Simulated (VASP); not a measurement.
# Cs2PdI6 (I4/mmm) in VASP: single point with r2SCAN

Aim: the single point of Cs2PdI6 with r2SCAN.

All numbers are computed with VASP 6.6.1; they aren't measurements. Logs are shortened: lines on timing, memory, paths and dates and some standing lists are left out, and cuts for length are marked.

## 1. The cell of the first run

The structure is tetragonal, space group I4/mmm (No. 139). Conventional cell: a = 9.089 Å, b = 9.089 Å, c = 9.345 Å, α = 90.00°, β = 90.00°, γ = 90.00°. Pd (site symmetry 4/mmm) has 6 I at 2.65 to 3.27 Å within 3.5 Å. Cs (site symmetry -4m2) has 12 I at 4.01 to 4.64 Å and 2 Cs at 4.67 Å and 4 Pd at 5.11 Å within 5.3 Å. I (site symmetry m2m) has 1 Pd at 2.65 Å within 3.5 Å. I (site symmetry 4mm) has 1 I at 2.80 Å and 1 Pd at 3.27 Å within 3.7 Å.

## 2. Single point, r2SCAN

File POSCAR:

```
Cs2PdI6
1.0
   -4.5447390000      4.5447390000      4.6726810000
    4.5447390000     -4.5447390000      4.6726810000
    4.5447390000      4.5447390000     -4.6726810000
Pd Cs I
1 2 6
Direct
    0.0000000000      0.0000000000      0.0000000000
    0.7500000000      0.2500000000      0.5000000000
    0.2500000000      0.7500000000      0.5000000000
    0.7937900000      0.7937900000      0.5875800000
    0.7937900000      0.2062100000      0.0000000000
    0.2062100000      0.2062100000      0.4124200000
    0.2062100000      0.7937900000      0.0000000000
    0.6500600000      0.6500600000      0.0000000000
    0.3499400000      0.3499400000      0.0000000000
```

File INCAR.step1:

```
SYSTEM = Cs2PdI6
ALGO = Normal ; EDIFF = 1E-4
ENCUT = 520 ; GGA = PE
ISMEAR = 1 ; LASPH = .TRUE.
LCHARG = .FALSE. ; LREAL = .FALSE.
LWAVE = .TRUE. ; NBANDS = 45
NELM = 60 ; PREC = Accurate
SIGMA = 0.1071
```

File INCAR.step2:

```
SYSTEM = Cs2PdI6
ALGO = Normal ; EDIFF = 1E-6
ENCUT = 520 ; ISIF = 2
ISMEAR = 1 ; ISTART = 1
LASPH = .TRUE. ; LCHARG = .FALSE.
LMIXTAU = .TRUE. ; LREAL = .FALSE.
LWAVE = .FALSE. ; METAGGA = R2SCAN
NBANDS = 45 ; NELM = 60
PREC = Accurate ; SIGMA = 0.1071
```

File KPOINTS:

```
k-points
0
G
  3 3 3
  0 0 0
```

Potentials or basis: VASP PAW PBE potentials, release 64 (Pd, Cs_sv, I).

On the command line:

```bash
$ cat potpaw_PBE.64/Pd/POTCAR potpaw_PBE.64/Cs_sv/POTCAR potpaw_PBE.64/I/POTCAR > POTCAR
$ cp INCAR.step1 INCAR
$ mpirun -np 1 vasp_std > vasp.out
$ cp INCAR.step2 INCAR
$ mpirun -np 1 vasp_std > vasp.out
```

OUTCAR:

```text
SYSTEM = Cs2PdI6
   EDIFF = 1E-6
   ENCUT = 520
   ISIF = 2
   ISMEAR = 1
   ISTART = 1
   LASPH = .TRUE.
   LREAL = .FALSE.
   METAGGA = R2SCAN
   NELM = 60
   PREC = Accurate

 ion  position               nearest neighbor table
   1  0.000  0.000  0.000-   4 2.65   5 2.65   6 2.65   7 2.65   8 3.27   9 3.27
   2  0.750  0.250  0.500-
   3  0.250  0.750  0.500-
   4  0.794  0.794  0.588-   1 2.65
   5  0.794  0.206  0.000-   1 2.65
   6  0.206  0.206  0.412-   1 2.65
   7  0.206  0.794  0.000-   1 2.65
   8  0.650  0.650  0.000-   9 2.80   1 3.27
   9  0.350  0.350  0.000-   8 2.80   1 3.27

  LATTYP: Found a body centered tetragonal cell.
 ALAT       =     9.0894780000
 C/A-ratio  =     1.0281516716

  Lattice vectors:

 A1 = (  -4.5447390000,   4.5447390000,   4.6726810000)
 A2 = (   4.5447390000,  -4.5447390000,   4.6726810000)
 A3 = (   4.5447390000,   4.5447390000,  -4.6726810000)

Analysis of symmetry for initial positions (statically):
=====================================================================
 Subroutine PRICEL returns:
 Original cell was already a primitive cell.

 Routine SETGRP: Setting up the symmetry group for a
 body centered tetragonal supercell.

 Subroutine GETGRP returns: Found 16 space group operations
 (whereof 16 operations were pure point group operations)
 out of a pool of 16 trial point group operations.

The static configuration has the point symmetry D_4h.

Analysis of symmetry for dynamics (positions and initial velocities):
=====================================================================
 Subroutine PRICEL returns:
 Original cell was already a primitive cell.

 Routine SETGRP: Setting up the symmetry group for a
 body centered tetragonal supercell.

 Subroutine GETGRP returns: Found 16 space group operations
 (whereof 16 operations were pure point group operations)
 out of a pool of 16 trial point group operations.

The dynamic configuration has the point symmetry D_4h.

 Subroutine INISYM returns: Found 16 space group operations
 (whereof 16 operations are pure point group operations),
 and found     1 'primitive' translations

----------------------------------------------------------------------------------------

[... 90 lines left out ...]
   NSW    =      0    number of steps for IOM
   IBRION =     -1    ionic relax: 0-MD 1-quasi-New 2-CG
   NFREE  =      0    steps in history (QN), initial steepest desc. (CG)
   ISIF   =      2    stress and relaxation
   ISYM   =      2    0-nonsym 1-usesym 2-fastsym
   POTIM  = 0.5000    time-step for ionic-motion
   TEBEG  =    0.0;   TEEND  =   0.0 temperature during run
   PSTRESS=    0.0 pullay stress
   NELECT =      70.0000    total number of electrons
   NUPDOWN=      -1.0000    fix difference up-down
   EMIN   =  10.00;   EMAX   =-10.00  energy-range for DOS
   EFERMI =   0.00;   METHOD = LEGACY
   ISMEAR =     1;   SIGMA  =   0.11  broadening in eV -4-tet -1-fermi 0-gaus
   EFERMI_NEDOS =   21; number of points for ismear=-14 and -15
   IALGO  =     38    algorithm
   IMIX   =      4    mixing-type and parameters
     AMIX     =   0.40;   BMIX     =  1.00
     AMIX_MAG =   1.60;   BMIX_MAG =  1.00
  volume/ion in A,a.u.               =      42.89       289.47
  Fermi-wavevector in a.u.,A,eV,Ry     =   0.926601  1.751022 11.681822  0.858590
  Thomas-Fermi vector in A             =   2.052581
   LORBIT       =      0    0 simple, 1 ext, 2 COOP (PROOUT), +10 PAW based schemes
   METAGGA = R2SCAN    functional components
   LHFCALC =     F    Hartree Fock is set to
   AEXX    =    0.0000 exact exchange contribution
   IVDW    =     0    specifies the selected vdW correction
   LEPSILON=     F    determine dielectric tensor
   LRPA    =     F    only Hartree local field effects (RPA)
 non-spin polarized calculation
 Methfessel and Paxton  Order N= 1 SIGMA  =   0.11
  energy-cutoff  :      520.00
  volume of cell :      386.05
 maximum number of plane-waves:     10418
   NGX = 29   NGY = 29   NGZ = 29

 number of electron      69.9999998 magnetization

 Free energy of the ion-electron system (eV)
  ---------------------------------------------------
  ext. energy  EPLUGINS =         0.00000000
  ---------------------------------------------------
  free energy    TOTEN  =      -228.63902011 eV

  energy without entropy =     -228.64086941  energy(sigma->0) =     -228.63963654

 E-fermi :   1.6414     XC(G=0):  -8.3413

 val. band max:        1.5706745814   @ k =   0.0000   0.0000   0.0000
 cond. band min:       2.5594872353   @ k =  -0.3333   0.3333   0.3333
 fundamental gap:      0.9888126539
 Fermi energy:         1.6413894865

 k-point     1 :       0.0000    0.0000    0.0000
  band No.  band energies     occupation
      1     -19.6192      2.00000
      2     -19.5999      2.00000
      3     -11.6385      2.00000
      4     -10.5102      2.00000
      5     -10.1260      2.00000
      6     -10.1260      2.00000
[... 277 lines left out ...]
     44       8.1802      0.00000
     45       8.5701      0.00000

------------------------ aborting loop because EDIFF is reached ----------------------------------------

  FORCE on cell =-STRESS in cart. coord.  units (eV):
  Direction    XX          YY          ZZ          XY          YZ          ZX
  --------------------------------------------------------------------------------------
  -------------------------------------------------------------------------------------
  Total       -0.0062381     -0.0062381      0.0079669      0.0000000     -0.0000000      0.0000000
  in kB       -0.0258891     -0.0258891      0.0330640      0.0000000     -0.0000000      0.0000000
  external PRESSURE =      -0.0062380 kB  Pullay stress =       0.0000000 kB

 VOLUME and BASIS-vectors are now :
 -----------------------------------------------------------------------------
  energy-cutoff  :      520.00
  volume of cell :      386.05
      direct lattice vectors                 reciprocal lattice vectors
    -4.544739000  4.544739000  4.672681000     0.000000000  0.110017319  0.107004951
     4.544739000 -4.544739000  4.672681000     0.110017319  0.000000000  0.107004951
     4.544739000  4.544739000 -4.672681000     0.110017319  0.110017319  0.000000000

 POSITION                                       TOTAL-FORCE (eV/Angst)
 -----------------------------------------------------------------------------------
      0.00000      0.00000      0.00000         0.000000     -0.000000      0.000000
      0.00000      4.54474      2.33634         0.000000     -0.000000      0.000000
      4.54474      0.00000      2.33634         0.000000     -0.000000      0.000000
      2.67040      2.67040      4.67268         0.043841      0.043841      0.000000
     -2.67040      2.67040      4.67268        -0.043841      0.043841      0.000000
      1.87434      1.87434      0.00000        -0.043841     -0.043841      0.000000
      2.67040     -2.67040      4.67268         0.043841     -0.043841      0.000000
      0.00000      0.00000      6.07505         0.000000     -0.000000      0.223506
      0.00000      0.00000      3.27032         0.000000     -0.000000     -0.223506
 -----------------------------------------------------------------------------------
    total drift:                               -0.000000     -0.000000      0.000000

  FREE ENERGIE OF THE ION-ELECTRON SYSTEM (eV)
  ---------------------------------------------------
  free  energy   TOTEN  =      -228.6390201064 eV

  energy  without entropy=     -228.6408694099  energy(sigma->0) =     -228.63963654
```

Run time: 5.5 min. Hardware: 1 thread of Intel Xeon Platinum 8488C (Sapphire Rapids), shared host; peak memory 0.59 GiB.

What came out:

- Free energy: -228.6390 eV
- Pressure: 0.0 GPa
- Largest force: 0.224 eV/Å
- Band gap on the k mesh: 0.99 eV (least direct gap 1.12 eV)

Forces on the atoms (eV/Å):
```
Pd   0.000  0.000  0.000
Cs   0.000  0.000  0.000
Cs   0.000  0.000  0.000
I    0.044  0.044  0.000
I   -0.044  0.044  0.000
I   -0.044 -0.044  0.000
I    0.044 -0.044  0.000
I    0.000  0.000  0.224
I    0.000  0.000 -0.224
```

Caveat: the PAW data sets were made with another functional, which shifts forces and pressure a little; spin-orbit coupling is left out, which moves the levels of the heavy elements; an odd mesh through Γ misses points on the zone boundary, where band edges can lie.
